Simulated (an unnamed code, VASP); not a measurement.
## Al36N37 (start site: N_i (6-fold void)) in two plane-wave programs

One calculation is typed for both programs; each brings its own data sets. How far apart do they land? Of the first pair: The structure shown is the start of the unnamed-code relaxation below; VASP solves that cell, so the two are compared at the walk's first step.

Main program and level: unnamed code; plane waves, with VASP 6.6.1 beside it; PBEsol.

## 1. Starting point

The cell holds 73 atoms: 36 Al and 37 N. Its edges and angles: a = 9.345 Å, b = 9.345 Å, c = 9.978 Å, α = 90.0°, β = 90.0°, γ = 120.0°. It derives from AlN (AlN (P6_3mc)). Nearest the centre at fractional (0.667, 0.667, 0.345): N73 at 0.05 Å, Al21 at 1.99 Å, Al17 at 2.00 Å, N53 at 2.00 Å, N57 at 2.03 Å, Al33 at 2.07 Å, N69 at 2.07 Å, Al30 at 2.32 Å. The cell carries charge −3.

Coordinates:

```xyz
73
Lattice="9.3450 0.0000 0.0000 -4.6725 8.0930 0.0000 0.0000 0.0000 9.9778" Properties=species:S:1:pos:R:3 pbc="T T T"
Al    1.5575    0.8992    2.4901
Al    0.0000    1.7984    4.9845
Al    1.5575    0.8992    7.4790
Al    0.0000    1.7984    9.9734
Al    0.0000    3.5969    2.4901
Al   -1.5575    4.4961    4.9845
Al    0.0000    3.5969    7.4790
Al   -1.5575    4.4961    9.9734
Al   -1.5575    6.2945    2.4901
Al   -3.1150    7.1938    4.9845
Al   -1.5575    6.2945    7.4790
Al   -3.1150    7.1938    9.9734
Al    4.6725    0.8992    2.4901
Al    3.1150    1.7984    4.9845
Al    4.6725    0.8992    7.4790
Al    3.1150    1.7984    9.9734
Al    3.0849    3.6329    2.5074
Al    1.5152    4.5062    5.0092
Al    3.1150    3.5969    7.4790
Al    1.5575    4.4961    9.9734
Al    1.6047    6.2781    2.4925
Al    0.0000    7.1938    4.9845
Al    1.5575    6.2945    7.4790
Al    0.0000    7.1938    9.9734
Al    7.7875    0.8992    2.4901
Al    6.2300    1.7984    4.9845
Al    7.7875    0.8992    7.4790
Al    6.2300    1.7984    9.9734
Al    6.2300    3.5969    2.4901
Al    4.6276    4.4982    4.9625
Al    6.2300    3.5969    7.4790
Al    4.6725    4.4961    9.9734
Al    4.6784    6.3428    2.4783
Al    3.0996    7.2298    4.9534
Al    4.6725    6.2945    7.4790
Al    3.1150    7.1938    9.9734
N     1.5575    0.8992    4.3946
N     0.0000    1.7984    1.9002
N     1.5575    0.8992    9.3835
N     0.0000    1.7984    6.8891
N     0.0000    3.5969    4.3946
N    -1.5575    4.4961    1.9002
N     0.0000    3.5969    9.3835
N    -1.5575    4.4961    6.8891
N    -1.5575    6.2945    4.3946
N    -3.1150    7.1938    1.9002
N    -1.5575    6.2945    9.3835
N    -3.1150    7.1938    6.8891
N     4.6725    0.8992    4.3946
N     3.1150    1.7984    1.9002
N     4.6725    0.8992    9.3835
N     3.1150    1.7984    6.8891
N     3.1108    3.6066    4.3458
N     1.5128    4.5126    1.8850
N     3.1150    3.5969    9.3835
N     1.5575    4.4961    6.8891
N     1.5830    6.2762    4.4335
N     0.0000    7.1938    1.9002
N     1.5575    6.2945    9.3835
N     0.0000    7.1938    6.8891
N     7.7875    0.8992    4.3946
N     6.2300    1.7984    1.9002
N     7.7875    0.8992    9.3835
N     6.2300    1.7984    6.8891
N     6.2300    3.5969    4.3946
N     4.6695    4.5167    1.9456
N     6.2300    3.5969    9.3835
N     4.6725    4.4961    6.8891
N     4.6763    6.3402    4.4146
N     3.1504    7.2066    1.8673
N     4.6725    6.2945    9.3835
N     3.1150    7.1938    6.8891
N     3.1106    5.3726    3.4867
```

## 2. The unnamed code: relaxation, PBEsol

The unnamed code runs on its PAW soft_1 files.

The two programs are compared at the cell with which this relaxation starts, whose forces are those of its first step.

input.yaml reads:

```yaml
crystal:
  lattice:
    - [9.3449670082, 8.62e-08, 0.0]
    - [-4.6724835787, 8.0929787835, 0.0]
    - [0.0, 0.0, 9.9778324024]
  atoms:
    - { symbol: Al, position: [0.2222222222, 0.1111111111, 0.249560765] }
    - { symbol: Al, position: [0.1111111111, 0.2222222222, 0.499560765] }
    - { symbol: "N", position: [0.2222222222, 0.1111111111, 0.440439235] }
    - { symbol: "N", position: [0.1111111111, 0.2222222222, 0.190439235] }
    - { symbol: Al, position: [0.2222222222, 0.1111111111, 0.749560765] }
    - { symbol: Al, position: [0.1111111111, 0.2222222222, 0.999560765] }
    - { symbol: "N", position: [0.2222222222, 0.1111111111, 0.940439235] }
    - { symbol: "N", position: [0.1111111111, 0.2222222222, 0.690439235] }
    - { symbol: Al, position: [0.2222222222, 0.4444444444, 0.249560765] }
    - { symbol: Al, position: [0.1111111111, 0.5555555556, 0.499560765] }
    - { symbol: "N", position: [0.2222222222, 0.4444444444, 0.440439235] }
    - { symbol: "N", position: [0.1111111111, 0.5555555556, 0.190439235] }
    - { symbol: Al, position: [0.2222222222, 0.4444444444, 0.749560765] }
    - { symbol: Al, position: [0.1111111111, 0.5555555556, 0.999560765] }
    - { symbol: "N", position: [0.2222222222, 0.4444444444, 0.940439235] }
    - { symbol: "N", position: [0.1111111111, 0.5555555556, 0.690439235] }
    - { symbol: Al, position: [0.2222222222, 0.7777777778, 0.249560765] }
    - { symbol: Al, position: [0.1111111111, 0.8888888889, 0.499560765] }
    - { symbol: "N", position: [0.2222222222, 0.7777777778, 0.440439235] }
    - { symbol: "N", position: [0.1111111111, 0.8888888889, 0.190439235] }
    - { symbol: Al, position: [0.2222222222, 0.7777777778, 0.749560765] }
    - { symbol: Al, position: [0.1111111111, 0.8888888889, 0.999560765] }
    - { symbol: "N", position: [0.2222222222, 0.7777777778, 0.940439235] }
    - { symbol: "N", position: [0.1111111111, 0.8888888889, 0.690439235] }
    - { symbol: Al, position: [0.5555555556, 0.1111111111, 0.249560765] }
    - { symbol: Al, position: [0.4444444444, 0.2222222222, 0.499560765] }
    - { symbol: "N", position: [0.5555555556, 0.1111111111, 0.440439235] }
    - { symbol: "N", position: [0.4444444444, 0.2222222222, 0.190439235] }
    - { symbol: Al, position: [0.5555555556, 0.1111111111, 0.749560765] }
    - { symbol: Al, position: [0.4444444444, 0.2222222222, 0.999560765] }
    - { symbol: "N", position: [0.5555555556, 0.1111111111, 0.940439235] }
    - { symbol: "N", position: [0.4444444444, 0.2222222222, 0.690439235] }
    - { symbol: Al, position: [0.5545586339, 0.4488915521, 0.2512936856] }
    - { symbol: Al, position: [0.4405422878, 0.5568067999, 0.5020302962] }
    - { symbol: "N", position: [0.5557118118, 0.4456453796, 0.4355413475] }
    - { symbol: "N", position: [0.4406759677, 0.557588244, 0.1889191596] }
    - { symbol: Al, position: [0.5555555556, 0.4444444444, 0.749560765] }
    - { symbol: Al, position: [0.4444444444, 0.5555555556, 0.999560765] }
    - { symbol: "N", position: [0.5555555556, 0.4444444444, 0.940439235] }
    - { symbol: "N", position: [0.4444444444, 0.5555555556, 0.690439235] }
    - { symbol: Al, position: [0.5595894264, 0.7757507197, 0.2498078484] }
    - { symbol: Al, position: [0.4444444444, 0.8888888889, 0.499560765] }
    - { symbol: "N", position: [0.5571548717, 0.7755134652, 0.4443371444] }
    - { symbol: "N", position: [0.4444444444, 0.8888888889, 0.190439235] }
    - { symbol: Al, position: [0.5555555556, 0.7777777778, 0.749560765] }
    - { symbol: Al, position: [0.4444444444, 0.8888888889, 0.999560765] }
    - { symbol: "N", position: [0.5555555556, 0.7777777778, 0.940439235] }
    - { symbol: "N", position: [0.4444444444, 0.8888888889, 0.690439235] }
    - { symbol: Al, position: [0.8888888889, 0.1111111111, 0.249560765] }
    - { symbol: Al, position: [0.7777777778, 0.2222222222, 0.499560765] }
    - { symbol: "N", position: [0.8888888889, 0.1111111111, 0.440439235] }
    - { symbol: "N", position: [0.7777777778, 0.2222222222, 0.190439235] }
    - { symbol: Al, position: [0.8888888889, 0.1111111111, 0.749560765] }
    - { symbol: Al, position: [0.7777777778, 0.2222222222, 0.999560765] }
    - { symbol: "N", position: [0.8888888889, 0.1111111111, 0.940439235] }
    - { symbol: "N", position: [0.7777777778, 0.2222222222, 0.690439235] }
    - { symbol: Al, position: [0.8888888889, 0.4444444444, 0.249560765] }
    - { symbol: Al, position: [0.773105781, 0.5558090842, 0.4973540966] }
    - { symbol: "N", position: [0.8888888889, 0.4444444444, 0.440439235] }
    - { symbol: "N", position: [0.7787326546, 0.5580991322, 0.1949962948] }
    - { symbol: Al, position: [0.8888888889, 0.4444444444, 0.749560765] }
    - { symbol: Al, position: [0.7777777778, 0.5555555556, 0.999560765] }
    - { symbol: "N", position: [0.8888888889, 0.4444444444, 0.940439235] }
    - { symbol: "N", position: [0.7777777778, 0.5555555556, 0.690439235] }
    - { symbol: Al, position: [0.8924972978, 0.7837372883, 0.2483777364] }
    - { symbol: Al, position: [0.7783554815, 0.8933374811, 0.4964440983] }
    - { symbol: "N", position: [0.8921229646, 0.7834233838, 0.4424378413] }
    - { symbol: "N", position: [0.7823629019, 0.8904745775, 0.1871464953] }
    - { symbol: Al, position: [0.8888888889, 0.7777777778, 0.749560765] }
    - { symbol: Al, position: [0.7777777778, 0.8888888889, 0.999560765] }
    - { symbol: "N", position: [0.8888888889, 0.7777777778, 0.940439235] }
    - { symbol: "N", position: [0.7777777778, 0.8888888889, 0.690439235] }
    - { symbol: "N", position: [0.6647885158, 0.6638602252, 0.3494418999] }
total_charge: -3
basis:
  ecutwfc: 420
  xc_grid: 2
hamiltonian:
  xc: pbesol
  pseudopotentials: { kind: paw, paw: { folder: soft_1 }, xc_functional: pbe }
kpoints:
  mp_grid: { grid: [1, 1, 1], shift: [0.25, 0.25, 0.25] }
scf:
  occupations: { method: fixed }
  max_iter: 100
output:
  forces: true
  eigenvalues: unsolved
  write_density: true
  write_potential: true
  volumetric_format: npy
relax:
  f_tol: 0.02
  max_steps: 70
```

The run is started by

```bash
> dft run input.yaml --threads 8 --pin off --max-ram 16015MiB --backend cpu --events-out ev --progress --plain --runs-dir out
```

Numbers of over 12 decimals in the logs are rounded to 6 here.

What it wrote:

```text
settings of this run that can trade accuracy for cost: output.eigenvalues: unsolved. Do not mix this run's numbers with those of runs without the same settings; the input reference describes each key
The last accepted step is kept in <dir> (removed where the run ends without a failure and the disk answers)
Engine: dft, aarch64-unknown-linux-gnu
Pseudopotentials: kind: paw
Pseudopotential: Al, paw, valence charge 3, recommended cutoff 420 eV (normal), soft_1/Al.paw
Pseudopotential: N, paw, valence charge 5, recommended cutoff 420 eV (normal), soft_1/N.paw
Functional definition: PBEsol
  exchange = pbesol_x
  correlation = pbesol_c
Crystal: 73 atoms, lattice volume = 754.610 Å³
Basis set: ecut = 420 eV, 14781 PW (Γ), exchange–correlation on 128×128×144 points (8 copies of the dense FFT grid, shifted against one another)
Bands: 221, of which v1, the nominal top of the filled ones, is band 148 counted from 1 (147 counted from 0)
Symmetry: 1 space group operations
Space group: P1 (ITA 1), of the structure as read, at distance tolerance 9.1e-5 Å
k-points: 1
Non-local potential: Al, projectors of the file, l = 0: 2, l = 1: 2, l = 2: 1
Non-local potential: N, projectors of the file, l = 0: 2, l = 1: 2, l = 2: 1
PAW form: soft (Blöchl's): semilocal exchange-correlation on the pseudo side does not see the compensation charge
PAW frozen core: Al, regenerated for the run's functional, and the local potential with it (the file was generated under x = pbe(κ = 0.804, μ = 0.219515), c = pbe(β = 0.066725))
PAW frozen core: N, regenerated for the run's functional, and the local potential with it (the file was generated under x = pbe(κ = 0.804, μ = 0.219515), c = pbe(β = 0.066725))
PAW one-centre angular grid: Al, 110 points (default); XC on 64 Gauss nodes
PAW one-centre angular grid: N, 110 points (default); XC on 64 Gauss nodes
Initial density: superposition of atomic densities (chi_scale 0.1, normalization cell, long waves kept (reshape's long-wave potential 0.19 eV rms))
Initial wavefunctions: pseudopotential atomic-orbital guess
Functional: x = pbesol(κ = 0.804, μ = 0.123457), c = pbesol(β = 0.046)
SCF iter   1: F=—  HF=-32994.784060 eV  |F-HF|=—  |Δ(HF+E_count)|=         —  Δρ=1.21e-1  dr2=1.45e2  ethr=3.10e-3  ⟨swp⟩=5.0  Hψ=699  notcnv=0  defer=66
preconditioner: auto → Resta (q_TF=auto, 2.334 Å⁻¹)  ε∞=3.7  [insulator: Δε(μ)=2.070 eV  Ē_g=14.025 eV  n_scr=162 (ndim 8)  ℏωp=23.3 eV  f_vac=0.000  ε∞_Penn≈3.7]
SCF iter   2: F=—  HF=-32957.999906 eV  |F-HF|=—  |Δ(HF+E_count)|=    3.68e1  Δρ=7.04e-2  dr2=7.90e1  ethr=3.10e-3  ⟨swp⟩=3.0  Hψ=389  notcnv=0  defer=71
SCF iter   3: F=—  HF=-32961.614750 eV  |F-HF|=—  |Δ(HF+E_count)|=    3.61e0  Δρ=5.74e-2  dr2=4.26e1  ethr=3.10e-3  ⟨swp⟩=3.0  Hψ=497  notcnv=0  defer=71
SCF iter   4: F=—  HF=-32955.917662 eV  |F-HF|=—  |Δ(HF+E_count)|=    5.70e0  Δρ=3.41e-2  dr2=1.90e1  ethr=3.10e-3  ⟨swp⟩=2.0  Hψ=383  notcnv=0  defer=67
SCF iter   5: F=—  HF=-32952.657087 eV  |F-HF|=—  |Δ(HF+E_count)|=    3.26e0  Δρ=6.87e-3  dr2=3.61e-1  ethr=3.10e-3  ⟨swp⟩=3.0  Hψ=348  notcnv=0  defer=69
SCF iter   6: F=—  HF=-32952.610821 eV  |F-HF|=—  |Δ(HF+E_count)|=   4.63e-2  Δρ=2.64e-3  dr2=5.58e-2  ethr=1.22e-4  ⟨swp⟩=2.0  Hψ=345  notcnv=0  defer=71
SCF iter   7: F=—  HF=-32952.603726 eV  |F-HF|=—  |Δ(HF+E_count)|=   7.10e-3  Δρ=1.54e-3  dr2=3.31e-2  ethr=1.88e-5  ⟨swp⟩=2.0  Hψ=348  notcnv=0  defer=71
SCF iter   8: F=—  HF=-32952.600743 eV  |F-HF|=—  |Δ(HF+E_count)|=   2.98e-3  Δρ=5.23e-4  dr2=4.91e-3  ethr=1.12e-5  ⟨swp⟩=2.0  Hψ=268  notcnv=0  defer=70
SCF iter   9: F=—  HF=-32952.600217 eV  |F-HF|=—  |Δ(HF+E_count)|=   5.26e-4  Δρ=1.21e-4  dr2=1.36e-4  ethr=1.66e-6  ⟨swp⟩=2.0  Hψ=158  notcnv=0  defer=67
SCF iter  10: F=—  HF=-32952.600216 eV  |F-HF|=—  |Δ(HF+E_count)|=   6.79e-7  Δρ=4.86e-5  dr2=2.47e-5  ethr=4.59e-8  ⟨swp⟩=2.0  Hψ=269  notcnv=0  defer=67
SCF iter  11: F=—  HF=-32952.600217 eV  |F-HF|=—  |Δ(HF+E_count)|=   8.38e-7  Δρ=5.13e-5  dr2=4.94e-5  ethr=3.38e-9  ⟨swp⟩=11.0  Hψ=1236  notcnv=0
SCF iter  12: F=-32952.600213 eV  HF=-32952.600214 eV  |F-HF|=4.45e-7  |Δ(HF+E_count)|=   3.30e-6  Δρ=9.31e-6  dr2=7.85e-7  ethr=3.38e-9  ⟨swp⟩=9.0  Hψ=1096  notcnv=0
SCF 1 converged in 12 iterations: F = -32952.600213 eV  dr2 = 7.85e-7
  greatest PAW one-centre occupation: 0.843 electrons in one spin orbital (limit 2), on the N atom at site 72 (counted from 0), in its partial waves of l = 0
relax step   1: F+E_penalty+E_count = -32952.60021348 eV  Δ(F+E_penalty+E_count) = +0.000e0 eV  max|allowed force component| = 5.948e0 eV/Å  Δτ_max = 0.0000 Å  (12 SCF iters, dr2 threshold 1.00e-5 eV, accepted)
Initial density: handed on by an earlier stage of this run
Initial wavefunctions: those handed on with the density
iter 1 solved again at ethr=7.97e-4 eV; its pass at ethr=3.10e-3 eV (dr2=2.36e0 eV) is discarded
[...]
atom  68  N      0.00170204    -0.00109786    -0.00079226
  atom  69  Al     0.00126592     0.00030877    -0.00095684
  atom  70  Al     0.00100417    -0.00211191    -0.00000077
  atom  71  N     -0.00078443     0.00041461     0.00022563
  atom  72  N     -0.00181791    -0.00035731    -0.00187655
  atom  73  N      0.00171023     0.00425007     0.00575708
  max |Σ_I F_I| component: 2.79e-5 eV/Å
--- Band table (eV) ---
  k-point 0: bands = [... 144 lower, 7.1855, 8.6115, 8.7467, 8.8777, 11.9390, 12.1764, 12.2192, 12.3444, ... 69 higher]
--- Relaxed structure (8 steps of the walk, 6 accepted, 0 SCFs on fresh bases) ---
  F+E_penalty+E_count = -32959.94193220 eV   max|allowed force component| = 8.248e-3 eV/Å
  atoms:
    - { symbol: Al, position: [0.223100, 0.110530, 0.250183] }
    - { symbol: Al, position: [0.111939, 0.221795, 0.495943] }
    - { symbol: N, position: [0.222788, 0.110750, 0.441034] }
    - { symbol: N, position: [0.111114, 0.222626, 0.189673] }
    - { symbol: Al, position: [0.221838, 0.111884, 0.756146] }
    - { symbol: Al, position: [0.110273, 0.223492, 0.999471] }
    - { symbol: N, position: [0.221619, 0.112105, 0.945119] }
    - { symbol: N, position: [0.112251, 0.221498, 0.687911] }
    - { symbol: Al, position: [0.223041, 0.445177, 0.248077] }
    - { symbol: Al, position: [0.112072, 0.557655, 0.495979] }
    - { symbol: N, position: [0.225132, 0.446590, 0.438563] }
    - { symbol: N, position: [0.111096, 0.555218, 0.189722] }
    - { symbol: Al, position: [0.224201, 0.445726, 0.743204] }
    - { symbol: Al, position: [0.110347, 0.554178, 0.999521] }
    - { symbol: N, position: [0.219873, 0.443897, 0.934080] }
    - { symbol: N, position: [0.112289, 0.557494, 0.687992] }
    - { symbol: Al, position: [0.223215, 0.779849, 0.250332] }
    - { symbol: Al, position: [0.127057, 0.897349, 0.508468] }
    - { symbol: N, position: [0.222890, 0.779967, 0.441080] }
    - { symbol: N, position: [0.106897, 0.886650, 0.192677] }
    - { symbol: Al, position: [0.221849, 0.777272, 0.756090] }
    - { symbol: Al, position: [0.107038, 0.887186, 1.003991] }
    - { symbol: N, position: [0.221579, 0.777425, 0.945093] }
    - { symbol: N, position: [0.118265, 0.892610, 0.698566] }
    - { symbol: Al, position: [0.553835, 0.110562, 0.250337] }
    - { symbol: Al, position: [0.436269, 0.206615, 0.508444] }
    - { symbol: N, position: [0.553712, 0.110934, 0.441105] }
    - { symbol: N, position: [0.446909, 0.226740, 0.192664] }
    - { symbol: Al, position: [0.556425, 0.111854, 0.756062] }
    - { symbol: Al, position: [0.446520, 0.226702, 1.004019] }
    - { symbol: N, position: [0.556288, 0.112184, 0.945050] }
    - { symbol: N, position: [0.441082, 0.215454, 0.698548] }
    - { symbol: Al, position: [0.564698, 0.462930, 0.263208] }
    - { symbol: Al, position: [0.465148, 0.566340, 0.486582] }
    - { symbol: N, position: [0.539155, 0.411523, 0.457959] }
    - { symbol: N, position: [0.434521, 0.550579, 0.179013] }
    - { symbol: Al, position: [0.555382, 0.444099, 0.741634] }
    - { symbol: Al, position: [0.443790, 0.555654, 0.994239] }
    - { symbol: N, position: [0.555154, 0.444566, 0.934118] }
    - { symbol: N, position: [0.445595, 0.556201, 0.685939] }
    - { symbol: Al, position: [0.564575, 0.769254, 0.262822] }
    - { symbol: Al, position: [0.436414, 0.897316, 0.508517] }
    - { symbol: N, position: [0.538842, 0.795176, 0.457085] }
    - { symbol: N, position: [0.446826, 0.886980, 0.192558] }
    - { symbol: Al, position: [0.555346, 0.778446, 0.741694] }
    - { symbol: Al, position: [0.446437, 0.887322, 1.003901] }
    - { symbol: N, position: [0.555150, 0.778660, 0.934022] }
    - { symbol: N, position: [0.441289, 0.892400, 0.698555] }
[...]
- { symbol: Al, position: [0.888573, 0.445009, 0.248084] }
    - { symbol: Al, position: [0.767849, 0.565587, 0.486985] }
[...]
- { symbol: N, position: [0.782783, 0.550660, 0.179383] }
    - { symbol: Al, position: [0.888199, 0.445446, 0.743516] }
    - { symbol: Al, position: [0.778084, 0.555500, 0.994350] }
    - { symbol: N, position: [0.889888, 0.443804, 0.934394] }
    - { symbol: N, position: [0.777820, 0.555691, 0.686452] }
    - { symbol: Al, position: [0.870805, 0.768906, 0.263173] }
    - { symbol: Al, position: [0.767485, 0.868504, 0.486574] }
    - { symbol: N, position: [0.922075, 0.794111, 0.458130] }
    - { symbol: N, position: [0.783243, 0.899149, 0.178930] }
    - { symbol: Al, position: [0.889602, 0.778200, 0.741575] }
    - { symbol: Al, position: [0.778158, 0.889895, 0.994182] }
    - { symbol: N, position: [0.889182, 0.778444, 0.934102] }
    - { symbol: N, position: [0.777603, 0.888105, 0.685957] }
    - { symbol: N, position: [0.666455, 0.667344, 0.359786] }
settings of this run that can trade accuracy for cost: output.eigenvalues: unsolved. Do not mix this run's numbers with those of runs without the same settings; the input reference describes each key
```

Run time: 29 s. Hardware: 8 threads of Arm Neoverse V2, shared host; peak memory 1.1 GiB.

In the SCF lines HF is the Harris–Foulkes energy and dr2 the Hartree energy of the density residual, in eV; the loop may stop once dr2 is under the threshold and the program's other checks hold. Hψ counts applications of the Hamiltonian.

(Part 1 of 4 ends here.)

[Lines on the potential files, build, host, timing and source positions are cut from VASP's logs without a mark.]

[Logs are printed without paths, hosts, clocks, repeated set-up lines and the standing remarks that a program may print on its own settings, such as how far it seeks lower states.]

[Hosts, paths, dates, database ids (printed as entryN), source tags and the programs' standing remarks are cut or masked in the printed files.]

[VASP runs that did not converge can be left out without a line of their own.]
